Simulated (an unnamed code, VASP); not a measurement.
## CaF2 (Fluorite) in two plane-wave programs

One calculation is typed for both programs; each brings its own data sets and cutoff. How far apart do they land?

Main program and level: unnamed code; plane waves, with VASP 6.6.1 beside it; zone-centre phonons at PBE and relaxation of cell and atoms at r2SCAN with rVV10.

## (1) The starting structure

It takes space group Fm-3m (No. 225, cubic). The conventional cell has a = 5.514 Å, b = 5.514 Å, c = 5.514 Å, α = 90.00°, β = 90.00°, γ = 90.00°. Nearest to Ca lie 8 F at 2.39 Å. Nearest to F lie 4 Ca at 2.39 Å. Farther neighbours and most contacts between anions are not listed.

As a file:

```cif
data_structure
_symmetry_space_group_name_H-M 'P 1'
_symmetry_Int_Tables_number 1
_cell_length_a 3.8989
_cell_length_b 3.8989
_cell_length_c 3.8989
_cell_angle_alpha 60.000
_cell_angle_beta 60.000
_cell_angle_gamma 60.000
_cell_volume 41.91
loop_
_atom_site_label
_atom_site_type_symbol
_atom_site_fract_x
_atom_site_fract_y
_atom_site_fract_z
_atom_site_occupancy
Ca1 Ca 0.00000 0.00000 0.00000 1
F2 F 0.75000 0.75000 0.75000 1
F3 F 0.25000 0.25000 0.25000 1
```

## (2) the unnamed code: zone-centre phonons, PBE

The unnamed code runs on its default PAW (the set named soft_2) files.

Second derivatives magnify differences that forces hide, and they need a tight electronic threshold.

input.yaml

```yaml
crystal:
  lattice:
    - [0.0, 2.7569226187, 2.7569226187]
    - [2.7569226187, 0.0, 2.7569226187]
    - [2.7569226187, 2.7569226187, 0.0]
  atoms:
    - { symbol: Ca, position: [0.0, 0.0, 0.0] }
    - { symbol: F, position: [0.75, 0.75, 0.75] }
    - { symbol: F, position: [0.25, 0.25, 0.25] }
hamiltonian:
  xc: pbe
  pseudopotentials: { kind: paw }
kpoints:
  mp_grid: { grid: [10, 10, 10] }
scf:
  occupations: { method: fixed }
phonons:
  method: dfpt
  qpoints: [[0, 0, 0]]
  dielectric: true
  rigid_motions: translations
```

The run is started by

```console
> dft run input.yaml --threads 4 --pin off --max-ram 9216MiB --backend cpu --events-out ev --progress --plain --runs-dir out
```

Numbers of over 12 decimals in the logs are rounded to 6 here.

Output:

```text
Engine: dft, aarch64-unknown-linux-gnu
Pseudopotentials: kind: paw
Pseudopotential: Ca, paw, valence charge 10, recommended cutoff 420 eV (normal), Ca.paw
Pseudopotential: F, paw, valence charge 7, recommended cutoff 420 eV (normal), F.paw
Functional definition: PBE
  parameter kappa = 0.804
  parameter beta = 0.066725
  exchange = pbe_x(kappa = kappa, mu = beta*pi^2/3)
  correlation = pbe_c(beta = beta)
Crystal: 3 atoms, lattice volume = 41.909 Å³
Basis set: ecut = 420 eV, 869 PW (Γ), exchange–correlation on 54×54×54 points (8 copies of the dense FFT grid, shifted against one another)
Bands: 16, of which v1, the nominal top of the filled ones, is band 12 counted from 1 (11 counted from 0)
Symmetry: 48 space group operations
k-points: 171 of 1000 (irreducible under 4 space group operations, time reversal used)
Non-local potential: Ca, projectors of the file, l = 0: 3, l = 1: 2, l = 2: 2
Non-local potential: F, projectors of the file, l = 0: 2, l = 1: 2, l = 2: 1
PAW form: soft (Blöchl's): semilocal exchange-correlation on the pseudo side does not see the compensation charge
PAW one-centre angular grid: Ca, 110 points (default); XC on 64 Gauss nodes
PAW one-centre angular grid: F, 110 points (default); XC on 64 Gauss nodes
Initial density: superposition of atomic densities (neutral atoms: chi_scale 0, normalization atom), corrected by the library's trained network
Initial wavefunctions: pseudopotential atomic-orbital guess
Functional: x = pbe(κ = 0.804, μ = 0.219515), c = pbe(β = 0.066725)
SCF iter   1: F=—  HF=-3439.810474 eV  |F-HF|=—  |Δ(HF+E_count)|=         —  Δρ=7.09e-4  dr2=1.15e-4  ethr=1.77e-3  ⟨swp⟩=4.6  Hψ=13887  notcnv=0  defer=166
preconditioner: auto → none  [insulator: Δε(μ)=7.134 eV  Ē_g=18.276 eV  n_scr=14 (ndim 8)  ℏωp=26.9 eV  f_vac=0.127  ε∞_Penn≈3.2]
SCF iter   2: F=—  HF=-3439.810771 eV  |F-HF|=—  |Δ(HF+E_count)|=   2.96e-4  Δρ=9.84e-4  dr2=3.02e-4  ethr=4.80e-7  ⟨swp⟩=2.5  Hψ=6723  notcnv=0  defer=335
SCF iter   3: F=—  HF=-3439.810724 eV  |F-HF|=—  |Δ(HF+E_count)|=   4.67e-5  Δρ=3.92e-4  dr2=5.27e-5  ethr=4.80e-7  ⟨swp⟩=2.0  Hψ=3899  notcnv=0  defer=263
SCF iter   4: F=—  HF=-3439.810759 eV  |F-HF|=—  |Δ(HF+E_count)|=   3.51e-5  Δρ=4.70e-5  dr2=2.97e-7  ethr=2.19e-7  ⟨swp⟩=2.1  Hψ=4235  notcnv=0  defer=317
SCF iter   5: F=—  HF=-3439.810763 eV  |F-HF|=—  |Δ(HF+E_count)|=   3.78e-6  Δρ=3.02e-5  dr2=3.04e-7  ethr=1.24e-9  ⟨swp⟩=2.0  Hψ=4788  notcnv=0  defer=1
SCF iter   6: F=—  HF=-3439.810763 eV  |F-HF|=—  |Δ(HF+E_count)|=   3.77e-8  Δρ=2.00e-5  dr2=1.39e-7  ethr=1.24e-9  ⟨swp⟩=1.0  Hψ=2736  notcnv=0  defer=1
SCF iter   7: F=—  HF=-3439.810763 eV  |F-HF|=—  |Δ(HF+E_count)|=   3.00e-8  Δρ=9.58e-6  dr2=3.48e-8  ethr=5.79e-10  ⟨swp⟩=2.1  Hψ=3496  notcnv=0  defer=1
SCF iter   8: F=—  HF=-3439.810763 eV  |F-HF|=—  |Δ(HF+E_count)|=   8.76e-9  Δρ=4.45e-6  dr2=7.70e-9  ethr=1.45e-10  ⟨swp⟩=2.2  Hψ=3576  notcnv=0  defer=1
SCF iter   9: F=—  HF=-3439.810763 eV  |F-HF|=—  |Δ(HF+E_count)|=   2.21e-9  Δρ=1.54e-6  dr2=9.37e-10  ethr=3.21e-11  ⟨swp⟩=2.5  Hψ=3768  notcnv=0  defer=1
SCF iter  10: F=-3439.810763 eV  HF=-3439.810763 eV  |F-HF|=2.73e-12  |Δ(HF+E_count)|=  3.07e-10  Δρ=5.67e-8  dr2=1.08e-12  ethr=1.00e-12  ⟨swp⟩=6.2  Hψ=18039  notcnv=0
SCF 1 converged in 10 iterations: F = -3439.810763 eV  dr2 = 1.08e-12
  greatest PAW one-centre occupation: 0.995 electrons in one spin orbital (limit 2), on the Ca atom at site 0 (counted from 0), in its partial waves of l = 0
NSCF: frozen V_eff on 2 k-points
DFPT response loops at Γ: preconditioner auto → none (the input reference at scf.mixing.eps_inf says where Resta's filter doesn't serve); β = 0.50; Broyden in place of MSR1
SCF converged after 10 iterations
Free energy (F): -3439.810763 eV
Harris-Foulkes:  -3439.810763 eV  (|F-HF|=2.73e-12)
Internal energy: -3439.810763 eV  (E = F + TS)
E sigma→0 (E₀):  -3439.810763 eV
Fermi energy:    3.057966 eV
--- Per-component energies (eV) ---
  E_band       = -193.353014
  E_kinetic    = 693.013026
  E_local      = -1811.684883  (includes V_loc(G=0)·N_el)
  E_nonlocal   = 209.998070
  E_hartree    = 645.145625
  E_xc         = -298.805285
  E_vxc        = -378.268479  (∫ρ·V_xc dr)
  E_paw        = -1259.449375  (= ΣΔE_a)
  E_vpaw       = -196.706051  (= ΣTr[D̂ρ^β])
  E_aug_tail   = 0.004082  (compensation charges beyond the density's cutoff)
  E_ewald      = -1618.032023
  E_smearing   = -0.000000  (= −TS)
  E_closure    = -0.000000  (closes the sum)
  Σ components = -3439.810763   (vs F -3439.810763, Δ=0.00e0)
--- Band table (eV; the first three rows and the last of 171) ---
  k-point 0: bands = [... 8 lower, 1.0408, 2.8065, 2.8065, 2.8065, 10.1909, 12.1155, 12.1155, 14.0596]
  k-point 1: bands = [... 8 lower, 1.1184, 2.6916, 2.7625, 2.7625, 10.4488, 12.1349, 12.1349, 13.9642]
  k-point 2: bands = [... 8 lower, 1.3184, 2.4190, 2.6423, 2.6423, 11.0996, 12.1855, 12.1855, 13.7665]
  k-point 170: bands = [... 8 lower, 2.0037, 2.0620, 2.7728, 2.9021, 11.4507, 12.6243, 12.8085, 12.8915]
--- Phonons (Γ-DFPT): 2 representative perturbations + reference, on 171 of 1000 k-points (Σ response iterations 8) ---
  k mesh reduced under 4 symmetry operations, with k and −k counted as one. Each operation leaves every solved perturbation unchanged. A smaller set is not considered because the run solves the response to a homogeneous field
  ASR residual: 1.072e-4 → 0.000e0 eV/Å²; symmetrization residual: 1.231e-6 eV/Å²
  ASR residual per site (eV/Å²): 1.07e-4 7.84e-6 7.84e-6
  Γ frequencies (cm⁻¹): 0.00 0.00 0.00 227.25 227.25 227.25 305.01 305.01 305.01
  ε∞ (high-frequency dielectric tensor):
        2.263429     0.000000     0.000000
        0.000000     2.263429     0.000000
       -0.000000     0.000000     2.263429
  ε⁰ (static dielectric tensor: ions relaxed, cell fixed):
        8.780844    -0.000000    -0.000000
       -0.000000     8.780844     0.000000
       -0.000000     0.000000     8.780844
  ε⁰ − ε∞ (ionic part):
        6.517415    -0.000000    -0.000000
       -0.000000     6.517415     0.000000
       -0.000000     0.000000     6.517415
  softest optical mode at Γ: 227.25 cm⁻¹; the repairs (sum rule, projections) moved no ω² at Γ by more than (0.94 cm⁻¹)²
  Born effective charges Z* (e; rows j = field, columns β = displacement):
    site 0:
         2.36461   -0.00000   -0.00000
         0.00000    2.36461   -0.00000
         0.00000    0.00000    2.36461
    site 1:
        -1.18231    0.00000    0.00000
         0.00000   -1.18231    0.00000
         0.00000   -0.00000   -1.18231
    site 2:
        -1.18231   -0.00000    0.00000
         0.00000   -1.18231    0.00000
         0.00000   -0.00000   -1.18231
  Z* charge neutrality: 5.359e-5 e pre-enforcement
  k-mesh period / interband length: 39.0 Å / 0.86 Å = 45.31 at k = (0.0000, 0.0000, 0.0000), direct gap 7.384 eV — 14 or more, which is no proof of convergence
  optical modes at Γ without the LO–TO term, one row a degenerate level:
      ω (cm⁻¹)  modes    IR ((D/Å)²/amu)
        227.25      3            19.8409
        305.01      3             0.0000
  optical modes at Γ + LO–TO along q̂ = [1.0000, 0.0000, 0.0000]:
      ω (cm⁻¹)  modes    IR ((D/Å)²/amu)
        227.25      2            13.2273
        305.01      3             0.0000
        447.60      1             6.6136
  optical modes at Γ + LO–TO along q̂ = [0.0000, 1.0000, 0.0000]:
      ω (cm⁻¹)  modes    IR ((D/Å)²/amu)
        227.25      2            13.2273
        305.01      3             0.0000
        447.60      1             6.6136
  optical modes at Γ + LO–TO along q̂ = [0.0000, 0.0000, 1.0000]:
      ω (cm⁻¹)  modes    IR ((D/Å)²/amu)
        227.25      2            13.2273
        305.01      3             0.0000
        447.60      1             6.6136
--- Phonons (arbitrary-q DFPT): 1 explicit q-point ---
  q = [0, 0, 0] (of the zone-centre solve; hermiticity 5.55e-7, symmetrization 1.73e-8): -0.00 -0.00 -0.00 227.25 227.25 227.25 305.01 305.01 305.01
  sum rule: each row above includes the acoustic sum rule's correction from the zone centre's row sums; it moved no ω² by more than (0.85 cm⁻¹)²
```

Wall time 16 s (4 threads of Arm Neoverse V2, shared host); peak memory 0.68 GiB; 60 s of CPU time.

Reading the cycles: dr2 is the Hartree energy of the density residual (eV), the measure of convergence; HF is the Harris–Foulkes estimate of the energy, which meets the free energy F at convergence.

[end of part 1 of 3]

[Lines on the potential files, build, host, timing and source positions are cut from VASP's logs without a mark.]

[Logs are printed without paths, hosts, clocks, repeated set-up lines and the standing remarks that a program may print on its own settings, such as how far it seeks lower states.]

[Hosts, paths, dates, database ids (printed as entryN), source tags and the programs' standing remarks are cut or masked in the printed files.]
